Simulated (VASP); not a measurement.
# ZnAu: energy above the lowest point against volume scale, fitted and tested on a withheld row

System: ZnAu, 1 Au and 1 Zn in the cell, space group Pm-3m. It takes the structure of COD entry 9008804, MgAu (space group 221 there), with some of its atoms replaced by other elements, volume scaled by an estimate. From the study “ZnAu: structure and properties in VASP”.

Method: PBEsol; plane waves and PAW (Au, Zn); invented cell (VASP 6.6.1). Settings shared by all rows: PAW datasets (Au, Zn), PAW release PBE 64, 6×6×6 k-mesh, ENCUT 400 eV, ISMEAR 1, SIGMA 0.2 eV. Spin-orbit coupling is left out, and with elements this heavy it would split and shift bands near the Fermi level. The k-sampling is coarse for a metal, so the Fermi level, pressures and the shape of the cell carry errors. With an odd electron count and no spin the cell is a metal by construction. All values are for a static lattice at zero temperature.

The table, with one value held back:

```csv
volume scale,energy above the lowest point (meV/atom)
0.94,28.25
0.96,12.30
0.98,3.23
1,0.00
1.02,2.19
1.04,?
1.06,19.47
```

Q: Fit the rows given and predict the energy above the lowest point at volume scale = 1.04.

**Law.** Energy against volume follows the Birch–Murnaghan form, which is a polynomial in the Eulerian strain: third order, a cubic in t = (V/1)^(−2/3) − 1. In symbols, E = c0 + c1 t + c2 t² + c3 t³, with energy above the lowest point in meV/atom.

**Fit.** Least squares on 6 rows gives c0 = 0.060225, c1 = 30.0926, c2 = 14646.7 and c3 = 12697.3.

```csv
volume scale,t,computed,fit,computed − fit
0.94,0.042113,28.25,28.252,-0.002
0.96,0.027588,12.30,12.305,-0.005
0.98,0.01356,3.23,3.193,0.037
1,0,0.00,0.060,-0.060
1.02,-0.013115,2.19,2.156,0.034
1.06,-0.038101,19.47,19.474,-0.004
```

The slope vanishes at t = -0.001029, so the minimum lies at V = 1 × (1 + t)^(−3/2) = 1.002.

**Prediction.** At volume scale = 1.04, t = -0.025808, so the law predicts 8.821 meV/atom. The computed value is 8.95 meV/atom, 0.129 above the prediction. The row lies between fitted rows, so this is an interpolation. The miss is 4 times the rms residual of the fit, 0.032.

Measured cost of this study's runs, whether or not they are used above (VASP, SCF, PBEsol, ZnAu, 2 atoms, k-mesh 6×6×6, cutoff 400 eV): 5 runs, 5.4 to 8.4 s each, on 1 MPI rank of AMD EPYC 7R43 (Zen 3), shared host.

[Lines on the potential files, build, host, timing and source positions are cut from VASP's logs without a mark.]

[Logs are printed without paths, hosts, clocks, repeated set-up lines and the standing remarks that a program may print on its own settings, such as how far it seeks lower states.]

[Hosts, paths, dates, database ids (printed as entryN), source tags and the programs' standing remarks are cut or masked in the printed files.]

[A measured line is paired with the nearest computed mode of its activity, which favours agreement.]

[In band tables of VASP the shares of atoms and orbitals are scaled to a sum of 1 inside the atoms' spheres.]
